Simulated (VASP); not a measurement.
A run of VASP 6.6.1:

File INCAR:

```
SYSTEM = YbP
ALGO = Fast
EDIFF = 1E-8
ENCUT = 520
GGA = PE
ISIF = 2
ISMEAR = -1
LASPH = .TRUE.
LCHARG = .FALSE.
LEFG = .TRUE.
LREAL = .FALSE.
LWAVE = .FALSE.
NBANDS = 22
NELM = 100
PREC = Accurate
SIGMA = 0.03
```

Contents of KPOINTS:

```
k-points
0
G
  13 13 13
  0 0 0
```

Contents of POSCAR:

```
YbP
1.0
    0.0277575000      2.7896287500      2.7896287500
    2.7896287500      0.0277575000      2.7896287500
    2.7896287500      2.7896287500      0.0277575000
Yb P
1 1
Direct
    0.5000000000      0.5000000000      0.5000000000
    0.0000000000      0.0000000000      0.0000000000
```

Potentials or basis: VASP PAW PBE potentials, release 64 (Yb, P).

Launch:

```console
$ cat potpaw_PBE.64/Yb/POTCAR potpaw_PBE.64/P/POTCAR > POTCAR
$ mpirun -np 1 vasp_std > vasp.out
```

Hardware: 1 thread of AMD EPYC 9R14 (Zen 4), with other jobs on the host.

Question: Estimate the wall time of this run.

Answer: Wall time 14 min on 1 thread of AMD EPYC 9R14 (Zen 4), with other jobs on the host, peak memory 0.34 GiB. Counts: scf iterations 63, k points 231.
